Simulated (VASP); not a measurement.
## A VASP study of MgH2 (PBEsol + D3(BJ)): structure first, properties next

What structure does MgH2 take at this level, and what are its properties? The steps: full relaxation (PBEsol + D3(BJ)), second relaxation, single point with fields (PBEsol + D3(BJ)), bands along the symmetry lines (PBEsol + D3(BJ)), density of states (PBEsol + D3(BJ)), electric field gradients (PBEsol + D3(BJ)), independent-particle dielectric function (PBEsol + D3(BJ)) and band structure (PBEsol + D3(BJ)), changed input. The start is a cell from a database of measured crystal structures.

Method: PBEsol with D3(BJ); plane waves and PAW (Mg, H), in VASP 6.6.1.

## (1) Set-up

Before any relaxation, the start is as follows. Symmetry: P4_2/mnm, No. 136, tetragonal system. Conventional cell: a = 4.517 Å, b = 4.517 Å, c = 3.021 Å, α = 90.00°, β = 90.00°, γ = 90.00°. Nearest to Mg lie 6 H at 1.95 Å. H has 3 Mg at 1.95 Å nearest. Farther neighbours are not listed.

## (2) Full relaxation (PBEsol + D3(BJ))

Properties are meant for the cell that this level of theory prefers, so cell and atoms are relaxed first (ISIF = 3) until forces and stress are small; EDIFFG sets the threshold. PBEsol restores the gradient expansion of exchange and is tuned for the cells of solids. A dispersion term adds the long-range attraction that semilocal functionals lack. D3 with Becke-Johnson damping keeps a finite attraction at short range.

File INCAR:

```
SYSTEM = MgH2
PREC = Accurate
ENCUT = 400
EDIFF = 1E-06
NELM = 100
ISMEAR = 0
SIGMA = 0.05
LREAL = .FALSE.
ALGO = Normal
GGA = PS
IVDW = 12
NBANDS = 10
LORBIT = 11
LWAVE = .FALSE.
LCHARG = .FALSE.
KPAR = 4
IBRION = 2
NSW = 60
ISIF = 3
EDIFFG = -0.01
```

File POSCAR:

```
MgH2
1.0
    4.5168000000      0.0000000000      0.0000000000
    0.0000000000      4.5168000000      0.0000000000
    0.0000000000      0.0000000000      3.0205000000
Mg H
2 4
Direct
    0.0000000000      0.0000000000      0.0000000000
    0.5000000000      0.5000000000      0.5000000000
    0.3060000000      0.3060000000      0.0000000000
    0.1940000000      0.8060000000      0.5000000000
    0.6940000000      0.6940000000      0.0000000000
    0.8060000000      0.1940000000      0.5000000000
```

File KPOINTS:

```
Automatic mesh
0
Gamma
4 4 6
0 0 0
```

The projector-augmented-wave data sets are Mg and H (PBE family, release 64).

The run is started by

```console
> mpirun -np 4 vasp_std
```

Log:

```text
[banner, memory and clock lines left out]
running    4 mpi-ranks, on    1 nodes
 distrk:  each k-point on    1 cores,    4 groups
 distr:  one band on    1 cores,    1 groups

 POSCAR found type information on POSCAR MgH
 POSCAR found :  2 types and       6 ions
|                                                                             |
|               ----> ADVICE to this user running VASP <----                  |
|                                                                             |
|     You enforced a specific xc type in the INCAR file but a different       |
|     [... a line on the potential file left out ...]
|     I HOPE YOU KNOW WHAT YOU ARE DOING!                                     |
|                                                                             |

 LDA part: xc-table for (Slater+PW92), standard interpolation
 POSCAR, INCAR and KPOINTS ok, starting setup
 FFT: planning ... GRIDC
 FFT: planning ... GRID_SOFT
 FFT: planning ... GRID
 WAVECAR not read
 entering main loop
       N       E                     dE             d eps       ncg     rms          rms(c)
DAV:   1    -0.329465140432E+01   -0.32947E+01   -0.27091E+03   480   0.486E+02
DAV:   2    -0.182266558673E+02   -0.14932E+02   -0.14452E+02   620   0.715E+01
DAV:   3    -0.188638531956E+02   -0.63720E+00   -0.63655E+00   594   0.154E+01
DAV:   4    -0.188660529907E+02   -0.21998E-02   -0.21998E-02   560   0.971E-01
DAV:   5    -0.188660731823E+02   -0.20192E-04   -0.20192E-04   570   0.923E-02    0.604E+00
DAV:   6    -0.180176443873E+02    0.84843E+00   -0.60859E-01   514   0.380E+00    0.310E+00
DAV:   7    -0.177182067591E+02    0.29944E+00   -0.80786E-01   520   0.468E+00    0.468E-01
DAV:   8    -0.177236589508E+02   -0.54522E-02   -0.20799E-02   510   0.831E-01    0.728E-02
DAV:   9    -0.177235365735E+02    0.12238E-03   -0.41005E-04   572   0.118E-01    0.164E-02
DAV:  10    -0.177235449592E+02   -0.83856E-05   -0.19771E-05   534   0.301E-02    0.958E-03
DAV:  11    -0.177235439401E+02    0.10191E-05   -0.50533E-06   508   0.966E-03    0.185E-03
DAV:  12    -0.177235438272E+02    0.11292E-06   -0.20035E-07   274   0.263E-03
   1 F= -.18373818E+02 E0= -.18373818E+02  d E =-.183738E+02
 curvature:   0.00 expect dE= 0.000E+00 dE for cont linesearch  0.000E+00
 trial: gam= 0.00000 g(F)=  0.572E-03 g(S)=  0.398E-01 ort = 0.000E+00 (trialstep = 0.100E+01)
 search vector abs. value=  0.403E-01
 bond charge predicted
       N       E                     dE             d eps       ncg     rms          rms(c)
DAV:   1    -0.177344277295E+02   -0.10884E-01   -0.78646E-02   498   0.217E+00    0.174E-01
DAV:   2    -0.177339945277E+02    0.43320E-03   -0.68355E-04   528   0.168E-01    0.968E-02
DAV:   3    -0.177338009713E+02    0.19356E-03   -0.46809E-04   528   0.100E-01    0.997E-03
DAV:   4    -0.177337986707E+02    0.23007E-05   -0.20598E-05   510   0.250E-02    0.600E-03
DAV:   5    -0.177337981873E+02    0.48335E-06   -0.18127E-06   276   0.638E-03
   2 F= -.18404962E+02 E0= -.18404962E+02  d E =-.311437E-01
[...]
3 F= -.18416692E+02 E0= -.18416692E+02  d E =-.428739E-01
[...]
4 F= -.18416766E+02 E0= -.18416766E+02  d E =-.429484E-01
[...]
5 F= -.18418298E+02 E0= -.18418298E+02  d E =-.153123E-02
[...]
6 F= -.18418969E+02 E0= -.18418969E+02  d E =-.220268E-02
 curvature:  -1.41 expect dE=-0.935E-04 dE for cont linesearch -0.189E-09
 trial: gam= 0.03044 g(F)=  0.459E-04 g(S)=  0.205E-04 ort = 0.476E-06 (trialstep = 0.151E+01)
 search vector abs. value=  0.679E-04
 bond charge predicted
       N       E                     dE             d eps       ncg     rms          rms(c)
DAV:   1    -0.177231946471E+02   -0.26045E-03   -0.13919E-03   522   0.297E-01    0.899E-03
DAV:   2    -0.177231949803E+02   -0.33320E-06   -0.77974E-06   496   0.214E-02
   7 F= -.18419050E+02 E0= -.18419050E+02  d E =-.806553E-04
 trial-energy change:   -0.000081  1 .order   -0.000081   -0.000100   -0.000061
 step:   3.8761(harm=  3.8761)  dis= 0.00184  next Energy=   -18.419098 (dE=-0.129E-03)
 reached required accuracy - stopping structural energy minimisation
```

The job ended after 11 s (4 MPI ranks of Intel Xeon Platinum 8259CL at 2.50GHz (Skylake/Cascade Lake), shared host; peak memory 0.64 GiB; 41 s of CPU time).

Lines that name or quote the potential files are left out of all logs, and their timing lines are given in words.

Parts of OUTCAR (step 2):

```text
ion  position               nearest neighbor table
   1  0.000  0.000  0.000-   4 1.95   6 1.95   4 1.95   6 1.95   5 1.95   3 1.95   2 3.53   2 3.53
                             2 3.53   2 3.53   2 3.53   2 3.53   2 3.53   2 3.53
   2  0.500  0.500  0.500-   3 1.95   5 1.95   3 1.95   5 1.95   4 1.95   6 1.95   1 3.53   1 3.53
                             1 3.53   1 3.53   1 3.53   1 3.53   1 3.53   1 3.53
   3  0.306  0.306  0.000-   2 1.95   2 1.95   1 1.95
   4  0.194  0.806  0.500-   1 1.95   1 1.95   2 1.95
   5  0.694  0.694  0.000-   2 1.95   2 1.95   1 1.95
   6  0.806  0.194  0.500-   1 1.95   1 1.95   2 1.95

  LATTYP: Found a simple tetragonal cell.
 ALAT       =     4.5168000000
 C/A-ratio  =     0.6687256465

 Subroutine GETGRP returns: Found 16 space group operations
 (whereof  8 operations were pure point group operations)

The static configuration has the point symmetry D_2h.
 The point group associated with its full space group is D_4h.

 Found     24 irreducible k-points:

   k-points           NKPTS =     24   k-points in BZ     NKDIM =     24   number of bands    NBANDS=     10

   dimension x,y,z NGX =    30 NGY =   30 NGZ =   20
   dimension x,y,z NGXF=    60 NGYF=   60 NGZF=   40

   ENCUT  =  400.0 eV  29.40 Ry    5.42 a.u.   7.37  7.37  4.93*2*pi/ulx,y,z

   NELECT =       8.0000    total number of electrons

 k-points in reciprocal lattice and weights: Automatic mesh
   0.00000000  0.00000000  0.00000000       0.010
   0.25000000  0.00000000  0.00000000       0.042
   0.50000000  0.00000000  0.00000000       0.021
   0.25000000  0.25000000  0.00000000       0.042
   0.50000000  0.25000000  0.00000000       0.042
   0.50000000  0.50000000  0.00000000       0.010
   0.00000000  0.00000000  0.16666667       0.021
   0.25000000  0.00000000  0.16666667       0.083
   0.50000000  0.00000000  0.16666667       0.042
[...]
0.50000000  0.25000000  0.50000000       0.042
   0.50000000  0.50000000  0.50000000       0.010

 Edisp (eV)   -0.69603

 average (electrostatic) potential at core
       1 -39.2855       2 -39.2855       3 -33.6797       4 -33.6797       5 -33.6797
       6 -33.6797

 E-fermi :   0.0171

 k-point     1 :       0.0000    0.0000    0.0000
  band No.  band energies     occupation
      1      -7.1510      2.00000
      2      -1.8027      2.00000
      3      -1.8027      2.00000
      4      -0.6883      2.00000
      5       4.1103      0.00000
      6       4.8994      0.00000
      7       9.1086      0.00000
      8       9.1086      0.00000
      9      10.7811      0.00000
    ...

 k-point     2 :       0.2500    0.0000    0.0000
  band No.  band energies     occupation
      1      -6.7112      2.00000
      2      -3.4712      2.00000
      3      -1.5113      2.00000
      4      -0.2664      2.00000
      5       4.3623      0.00000
      6       6.1365      0.00000
      7       6.9168      0.00000
      8      10.0351      0.00000
      9      11.3473      0.00000
    ...

 k-point     3 :       0.5000    0.0000    0.0000
  band No.  band energies     occupation
      1      -5.4295      2.00000
      2      -5.4295      2.00000
      3      -0.7848      2.00000
      4      -0.7848      2.00000
      5       4.9952      0.00000
      6       4.9952      0.00000
      7       9.9406      0.00000
      8       9.9406      0.00000
      9      11.7617      0.00000
    ...

 Edisp (eV)   -0.69585

  Total      -0.01275    -0.01275     0.02248    -0.00000     0.00000     0.00000
  in kB      -0.35454    -0.35454     0.62512    -0.00000     0.00000     0.00000
  external pressure =       -0.03 kB  Pullay stress =        0.00 kB

  energy-cutoff  :      400.00
  volume of cell :       57.62
      direct lattice vectors                 reciprocal lattice vectors
     4.400266767 -0.000000000  0.000000000     0.227258949  0.000000000  0.000000000
    -0.000000000  4.400266767  0.000000000     0.000000000  0.227258949  0.000000000
     0.000000000  0.000000000  2.976036295     0.000000000  0.000000000  0.336017407

 POSITION                                       TOTAL-FORCE (eV/Angst)
 -----------------------------------------------------------------------------------
      0.00000      0.00000      0.00000        -0.000000      0.000000      0.000000
      2.20013      2.20013      1.48802         0.000000      0.000000      0.000000
      1.33894      1.33894      0.00000         0.006994      0.006994     -0.000000
      0.86119      3.53908      1.48802        -0.006994      0.006994      0.000000
      3.06132      3.06132      2.97604        -0.006994     -0.006994      0.000000
      3.53908      0.86119      1.48802         0.006994     -0.006994      0.000000
 -----------------------------------------------------------------------------------
    total drift:                               -0.000000      0.000000     -0.000000

  FREE ENERGIE OF THE ION-ELECTRON SYSTEM (eV)
  ---------------------------------------------------
  free  energy   TOTEN  =       -18.4190497074 eV

  energy  without entropy=      -18.4190497074  energy(sigma->0) =      -18.41904971

 reached required accuracy - stopping structural energy minimisation

 total charge
# of ion       s       p       d       tot
------------------------------------------
    1        0.158   0.164   0.044   0.366
    2        0.158   0.164   0.044   0.366
    3        0.569   0.002   0.000   0.572
    4        0.569   0.002   0.000   0.572
    5        0.569   0.002   0.000   0.572
    6        0.569   0.002   0.000   0.572
--------------------------------------------------
tot          2.594   0.337   0.088   3.019

[... 3 further parts left out ...]
```

The gap is read on the k-mesh alone, so it is an upper bound where the band edges lie off the mesh. The PAW data sets were made with PBE, which is usual practice but a small mismatch for other functionals. The run keeps the 16 symmetry operations of its start, so it cannot find a distortion of lower symmetry.

The steps of the relaxation:

```
step  energy less that of the first step (eV)  largest force (eV/Å)  pressure (GPa)  volume (Å³)
   1                                   0.0000                0.0544           -3.34        61.62
   2                                  -0.0311                0.0514           -1.81        59.73
   3                                  -0.0429                0.0469           -0.11        57.90
   4                                  -0.0429                0.0464            0.05        57.75
   5                                  -0.0445                0.0188            0.03        57.68
   6                                  -0.0452                0.0154            0.02        57.61
   7                                  -0.0452                0.0099            0.00        57.62
```

```
conventional cell, symmetrised  before  after  change
                         a (Å)   4.517  4.400  -2.6 %
                         b (Å)   4.517  4.400  -2.6 %
                         c (Å)   3.021  2.976  -1.5 %
              volume (Å³/atom)   10.27   9.60  -6.5 %
```

The atoms that moved most (Å, as changes of fractional coordinates times the final cell):

```
atom      dx      dy     dz  length
  H5   0.008   0.008  0.000   0.011
  H4   0.008  -0.008  0.000   0.011
  H6  -0.008   0.008  0.000   0.011
  H3  -0.008  -0.008  0.000   0.011
```

The relaxed structure:

```cif
data_structure
_symmetry_space_group_name_H-M 'P 1'
_symmetry_Int_Tables_number 1
_cell_length_a 4.4003
_cell_length_b 4.4003
_cell_length_c 2.9760
_cell_angle_alpha 90.000
_cell_angle_beta 90.000
_cell_angle_gamma 90.000
_cell_volume 57.62
loop_
_atom_site_label
_atom_site_type_symbol
_atom_site_fract_x
_atom_site_fract_y
_atom_site_fract_z
_atom_site_occupancy
Mg1 Mg 0.00000 0.00000 0.00000 1
Mg2 Mg 0.50000 0.50000 0.50000 1
H3 H 0.30429 0.30429 0.00000 1
H4 H 0.19571 0.80429 0.50000 1
H5 H 0.69571 0.69571 0.00000 1
H6 H 0.80429 0.19571 0.50000 1
```

A gap read on the k-mesh alone can miss the band edges.

This step gave:

```
electrons                       : 8
bands                           : 10
irreducible k-points            : 24
symmetry operations             : 16
free energy (TOTEN)             : -18.42 eV
Fermi energy                    : 0.0171 eV
pressure                        : -0.002799 GPa
metallic                        : no
valence top at k                : 0.25, 0, 0
conduction bottom at k          : 0.5, 0.5, 0.5
least direct gap at k           : 0.25, 0, 0
SCF cycles over all ionic steps : 35
gap on the k-mesh               : 3.791 eV
least direct gap on the k-mesh  : 4.629 eV
```

It ends with a largest force of 0.010 eV/Å and a pressure of 0.00 GPa. The volume lies -6.5 % from that of the database's start, which holds the thermal and zero-point expansion of its experiment.

[end of part 1 of 5]

[Lines on the potential files, build, host, timing and source positions are cut from VASP's logs without a mark.]

[Logs are printed without paths, hosts, clocks, repeated set-up lines and the standing remarks that a program may print on its own settings, such as how far it seeks lower states.]

[Hosts, paths, dates, database ids (printed as entryN), source tags and the programs' standing remarks are cut or masked in the printed files.]

[A measured line is paired with the nearest computed mode of its activity, which favours agreement.]

[In band tables of VASP the shares of atoms and orbitals are scaled to a sum of 1 inside the atoms' spheres.]
